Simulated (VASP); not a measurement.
# P8Pt in VASP: single point with PBEsol

Aim: the single point of P8Pt with PBEsol.

All numbers are computed with VASP 6.6.1; they aren't measurements. Logs are shortened: lines on timing, memory, paths and dates and some standing lists are left out, and cuts for length are marked.

### Step 1. The cell of the first run

The cell holds a slab with vacuum, 9 atoms: a = 3.317 Å, b = 5.406 Å, c = 26.783 Å, α = 90.00°, β = 90.00°, γ = 107.87°.

### Step 2. Single point, PBEsol

INCAR reads:

```
PREC     = Accurate       # precision mode
ENCUT    = 520            # plane-wave cutoff, eV
EDIFF    = 1E-6           # SCF threshold, eV
ISMEAR   = 0              # smearing method
SIGMA    = 0.1            # smearing width, eV
LREAL    = F              # projectors in reciprocal space
LASPH    = T              # aspherical terms in the spheres
NELM     = 100            # most SCF steps
ALGO     = Normal         # electronic algorithm
ISIF     = 2              # what is computed and relaxed
LWAVE    = F              # write WAVECAR
LCHARG   = F              # write CHGCAR
LDIPOL   = T            
IDIPOL   = 3            
DIPOL    = 0.5 0.5 0.477
GGA      = PS             # functional
NBANDS   = 35             # bands
```

KPOINTS reads:

```
regular mesh
0
Gamma
  9 6 1
```

POSCAR reads:

```
P8Pt
1.0
    3.3174136595      0.0000000000      0.0000000000
   -1.6587068297      5.1453554183      0.0000000000
    0.0000000000      0.0000000000     26.7826170896
P Pt
8 1
Direct
    0.8947174794      0.7894349588      0.3173700304
    0.3947174794      0.7894349588      0.3728857518
    0.6052825206      0.2105650412      0.3957263359
    0.1052825206      0.2105650412      0.4512420574
    0.8866622902      0.7727546435      0.4584545273
    0.3536702921      0.7066166989      0.5128366865
    0.5589677114      0.1168628582      0.5414357019
    0.0893743387      0.1778451265      0.5914706604
    0.5893743387      0.1778451265      0.6481357295
```

Potentials or basis: VASP PAW PBE potentials, release 64 (P, Pt).

On the command line:

```bash
cat potpaw_PBE.64/P/POTCAR potpaw_PBE.64/Pt/POTCAR > POTCAR
mpirun -np 1 vasp_std > vasp.out
```

OUTCAR:

```text
PREC = Accurate
   ENCUT = 520
   EDIFF = 1E-6
   ISMEAR = 0
   LREAL = F
   LASPH = T
   NELM = 100
   ISIF = 2
   GGA = PS

 ion  position               nearest neighbor table
   1  0.895  0.789  0.317-   2 2.23   2 2.23
   2  0.395  0.789  0.373-   1 2.23   1 2.23   3 2.25   5 2.83   5 2.83
   3  0.605  0.211  0.396-   4 2.23   4 2.23   2 2.25
   4  0.105  0.211  0.451-   3 2.23   3 2.23   5 2.26
   5  0.887  0.773  0.458-   6 2.23   6 2.23   4 2.26   2 2.83   2 2.83
   6  0.354  0.707  0.513-   5 2.23   5 2.23   7 2.25
   7  0.559  0.117  0.541-   8 2.16   8 2.16   6 2.25   9 2.87
   8  0.089  0.178  0.591-   7 2.16   7 2.16   9 2.25   9 2.25
   9  0.589  0.178  0.648-   8 2.25   8 2.25   7 2.87

  LATTYP: Found a base centered orthorhombic cell.
 ALAT       =     3.3174136595
 B/A-ratio  =     3.1020282343
 C/A-ratio  =     8.0733426213

  Lattice vectors:

 A1 = (   1.6587068297,  -5.1453554183,   0.0000000000)
 A2 = (   1.6587068298,   5.1453554183,   0.0000000000)
 A3 = (   0.0000000000,   0.0000000000,  26.7826170896)

Analysis of symmetry for initial positions (statically):
=====================================================================
 Subroutine PRICEL returns:
 Original cell was already a primitive cell.

 Routine SETGRP: Setting up the symmetry group for a
 base centered orthorhombic supercell.

 Subroutine GETGRP returns: Found  1 space group operations
 (whereof  1 operations were pure point group operations)
 out of a pool of  8 trial point group operations.

The static configuration has the point symmetry C_1 .

Analysis of symmetry for dynamics (positions and initial velocities):
=====================================================================
 Subroutine PRICEL returns:
 Original cell was already a primitive cell.

 Routine SETGRP: Setting up the symmetry group for a
 base centered orthorhombic supercell.

 Subroutine GETGRP returns: Found  1 space group operations
 (whereof  1 operations were pure point group operations)
 out of a pool of  8 trial point group operations.

The dynamic configuration has the point symmetry C_1 .

 Subroutine INISYM returns: Found  1 space group operations
 (whereof  1 operations are pure point group operations),
 and found     1 'primitive' translations

----------------------------------------------------------------------------------------

                                     Primitive cell

  volume of cell :     457.1598

  direct lattice vectors                    reciprocal lattice vectors
     3.317413660  0.000000000  0.000000000     0.301439646  0.097175017  0.000000000
    -1.658706830  5.145355418  0.000000000     0.000000000  0.194350034  0.000000000
     0.000000000  0.000000000 26.782617090     0.000000000  0.000000000  0.037337651

  length of vectors
     3.317413660  5.406106799 26.782617090     0.316715715  0.194350034  0.037337651

  position of ions in fractional coordinates (direct lattice)
     0.894717479  0.789434959  0.317370030
     0.394717479  0.789434959  0.372885752
     0.605282521  0.210565041  0.395726336
     0.105282521  0.210565041  0.451242057
     0.886662290  0.772754644  0.458454527
     0.353670292  0.706616699  0.512836687
     0.558967711  0.116862858  0.541435702
     0.089374339  0.177845127  0.591470660
     0.589374339  0.177845127  0.648135729

  ion indices of the primitive-cell ions
   primitive index   ion index
                 1           1
                 2           2
                 3           3
                 4           4
                 5           5
                 6           6
                 7           7
                 8           8
                 9           9

----------------------------------------------------------------------------------------

 KPOINTS: regular mesh

Automatic generation of k-mesh.
 Grid dimensions read from file:
 generate k-points for:    9    6    1

 Generating k-lattice:

[... 24 lines left out ...]
|        whereas your k-lattice is simple monoclinic.                         |
|                                                                             |
|     Results are often still useful ...                                      |
|                                                                             |
 -----------------------------------------------------------------------------

 WARNING: IBZKPT: internal override: KBLOWUP is changed to .FALSE.
      ... skipping the blow-up phase ...

 Subroutine IBZKPT returns following result:
 ===========================================

 Found     28 irreducible k-points:

 Following reciprocal coordinates:
            Coordinates               Weight
  0.000000  0.000000  0.000000      1.000000
  0.111111  0.000000  0.000000      2.000000
  0.222222  0.000000  0.000000      2.000000
  0.333333 -0.000000  0.000000      2.000000
  0.444444  0.000000  0.000000      2.000000
  0.000000  0.166667  0.000000      2.000000
[... 16 lines left out ...]
 -0.111111  0.333333  0.000000      2.000000
  0.000000  0.500000  0.000000      1.000000
 [... further k-points ...]
   k-points           NKPTS =     28   k-points in BZ     NKDIM =     28   number of bands    NBANDS=     35
   number of dos      NEDOS =    301   number of ions     NIONS =      9
   total plane-waves  NPLWV = 224000
   dimension x,y,z NGX =    28 NGY =   40 NGZ =  200
   dimension x,y,z NGXF=    56 NGYF=   80 NGZF=  400
   ions per type =               8   1
   NGX,Y,Z   is equivalent  to a cutoff of  14.03, 12.30, 12.41 a.u.
   NGXF,Y,Z  is equivalent  to a cutoff of  28.06, 24.60, 24.83 a.u.
 SYSTEM =  unknown system
   PREC   = accura    normal or accurate (medium, high low for compatibility)
   ISTART =      0    job   : 0-new  1-cont  2-samecut
   ICHARG =      2    charge: 1-file 2-atom 10-const
   ISPIN  =      1    spin polarized calculation?
   LNONCOLLINEAR =      F non collinear calculations
   LSORBIT =      F    spin-orbit coupling
   LASPH  =      T    aspherical Exc in radial PAW
   ENCUT  =  520.0 eV  38.22 Ry    6.18 a.u.   6.17 10.05 49.80*2*pi/ulx,y,z
   NELM   =    100;   NELMIN=  2; NELMDL= -5     # of ELM steps
   EDIFF  = 0.1E-05   stopping-criterion for ELM
   LREAL  =      F    real-space projection
   EDIFFG = 0.1E-04   stopping-criterion for IOM
   NSW    =      0    number of steps for IOM
   IBRION =     -1    ionic relax: 0-MD 1-quasi-New 2-CG
   NFREE  =      0    steps in history (QN), initial steepest desc. (CG)
   ISIF   =      2    stress and relaxation
   ISYM   =      2    0-nonsym 1-usesym 2-fastsym
   POTIM  = 0.5000    time-step for ionic-motion
   TEBEG  =    0.0;   TEEND  =   0.0 temperature during run
   PSTRESS=    0.0 pullay stress
   NELECT =      50.0000    total number of electrons
   NUPDOWN=      -1.0000    fix difference up-down
   EMIN   =  10.00;   EMAX   =-10.00  energy-range for DOS
   EFERMI =   0.00;   METHOD = LEGACY
   ISMEAR =     0;   SIGMA  =   0.10  broadening in eV -4-tet -1-fermi 0-gaus
   EFERMI_NEDOS =   21; number of points for ismear=-14 and -15
   IALGO  =     38    algorithm
   IMIX   =      4    mixing-type and parameters
     AMIX     =   0.40;   BMIX     =  1.00
     AMIX_MAG =   1.60;   BMIX_MAG =  1.00
  volume/ion in A,a.u.               =      50.80       342.79
  Fermi-wavevector in a.u.,A,eV,Ry     =   0.782905  1.479475  8.339549  0.612940
  Thomas-Fermi vector in A             =   1.886724
   LORBIT       =      0    0 simple, 1 ext, 2 COOP (PROOUT), +10 PAW based schemes
   GGA     = PS    functional components
   LHFCALC =     F    Hartree Fock is set to
   AEXX    =    0.0000 exact exchange contribution
   IVDW    =     0    specifies the selected vdW correction
   LEPSILON=     F    determine dielectric tensor
   LRPA    =     F    only Hartree local field effects (RPA)
 non-spin polarized calculation
 Gauss-broadening in eV      SIGMA  =   0.10
  energy-cutoff  :      520.00
  volume of cell :      457.16
 maximum number of plane-waves:     12365
 NGX is ok and might be reduce to    28
   NGX = 13   NGY = 21   NGZ = 99

 dipolmoment           0.000000      0.000000      0.426022 electrons x Angstroem

 number of electron      50.0000002 magnetization

 dipolmoment           0.000000      0.000000     -0.024081 electrons x Angstroem

 Free energy of the ion-electron system (eV)
  ---------------------------------------------------
  ext. energy  EPLUGINS =         0.00000000
  ---------------------------------------------------
  free energy    TOTEN  =       -49.45463733 eV

  energy without entropy =      -49.42471536  energy(sigma->0) =      -49.43967634

 E-fermi :  -0.8921     XC(G=0):  -4.3625

 val. band max:       -0.8940561949   @ k =   0.1111   0.1667   0.0000
 cond. band min:      -0.8784884877   @ k =   0.2222   0.5000   0.0000
 fundamental gap:      0.0155677072
 Fermi energy:        -0.8920535245

 k-point     1 :       0.0000    0.0000    0.0000
  band No.  band energies     occupation
      1     -16.5942      2.00000
      2     -15.4898      2.00000
      3     -14.2900      2.00000
      4     -13.3947      2.00000
      5     -10.4226      2.00000
      6      -9.4452      2.00000
[... 901 lines left out ...]
     34       2.0600      0.00000
     35       2.5512      0.00000

 [... further k-points ...]

------------------------ aborting loop because EDIFF is reached ----------------------------------------

 vacuum level on the upper side and lower side of the slab       (xc-potential included)        -0.284        -0.040

  FORCE on cell =-STRESS in cart. coord.  units (eV):
  Direction    XX          YY          ZZ          XY          YZ          ZX
  --------------------------------------------------------------------------------------
  -------------------------------------------------------------------------------------
  Total       -3.6611521      0.6498820      0.1128430     -0.0148459     -0.4173401      0.0085544
  in kB      -12.8309948      2.2775978      0.3954735     -0.0520295     -1.4626240      0.0299801
  external PRESSURE =      -3.3859745 kB  Pullay stress =       0.0000000 kB

 VOLUME and BASIS-vectors are now :
 -----------------------------------------------------------------------------
  energy-cutoff  :      520.00
  volume of cell :      457.16
      direct lattice vectors                 reciprocal lattice vectors
     3.317413660  0.000000000  0.000000000     0.301439646  0.097175017  0.000000000
    -1.658706830  5.145355418  0.000000000     0.000000000  0.194350034  0.000000000
     0.000000000  0.000000000 26.782617090     0.000000000  0.000000000  0.037337651

 POSITION                                       TOTAL-FORCE (eV/Angst)
 -----------------------------------------------------------------------------------
      1.65871      4.06192      8.50000        -0.000719     -0.027941      1.216683
      0.00000      4.06192      9.98686        -0.003730      0.266441     -1.150360
      1.65871      1.08343     10.59859        -0.002220      0.265080     -0.426727
      0.00000      1.08343     12.08544         0.006007     -0.527907      0.265612
      1.65965      3.97610     12.27861         0.007610     -0.026998      0.076069
      0.00120      3.63579     13.73511        -0.004354     -0.067765      0.051585
      1.66049      0.60130     14.50107        -0.007192     -0.152636     -1.053860
      0.00150      0.91508     15.84113         0.004507      0.336324      0.968489
      1.66021      0.91508     17.35877         0.000090     -0.064597      0.052508
 -----------------------------------------------------------------------------------
    total drift:                               -0.000050     -0.000019      0.000483

  FREE ENERGIE OF THE ION-ELECTRON SYSTEM (eV)
  ---------------------------------------------------
  free  energy   TOTEN  =       -49.4546373331 eV

  energy  without entropy=      -49.4247153566  energy(sigma->0) =      -49.43967634

 vacuum level on the upper side and lower side of the slab         3.982         4.231
```

Run time: 34 min. Hardware: 1 thread of AMD EPYC 7R13, shared host; peak memory 0.76 GiB.

Results:

- Free energy: -49.4546 eV
- Largest force: 1.217 eV/Å
- Band gap on the k mesh: zero (bands 25 and 26 overlap by 0.20 eV)

Forces on the atoms (eV/Å):
```
P   -0.001 -0.028  1.217
P   -0.004  0.266 -1.150
P   -0.002  0.265 -0.427
P    0.006 -0.528  0.266
P    0.008 -0.027  0.076
P   -0.004 -0.068  0.052
P   -0.007 -0.153 -1.054
P    0.005  0.336  0.968
Pt   0.000 -0.065  0.053
```

Caveat: the PAW data sets were made with another functional, which shifts forces and pressure a little; spin-orbit coupling is left out, which moves the levels of the heavy elements.
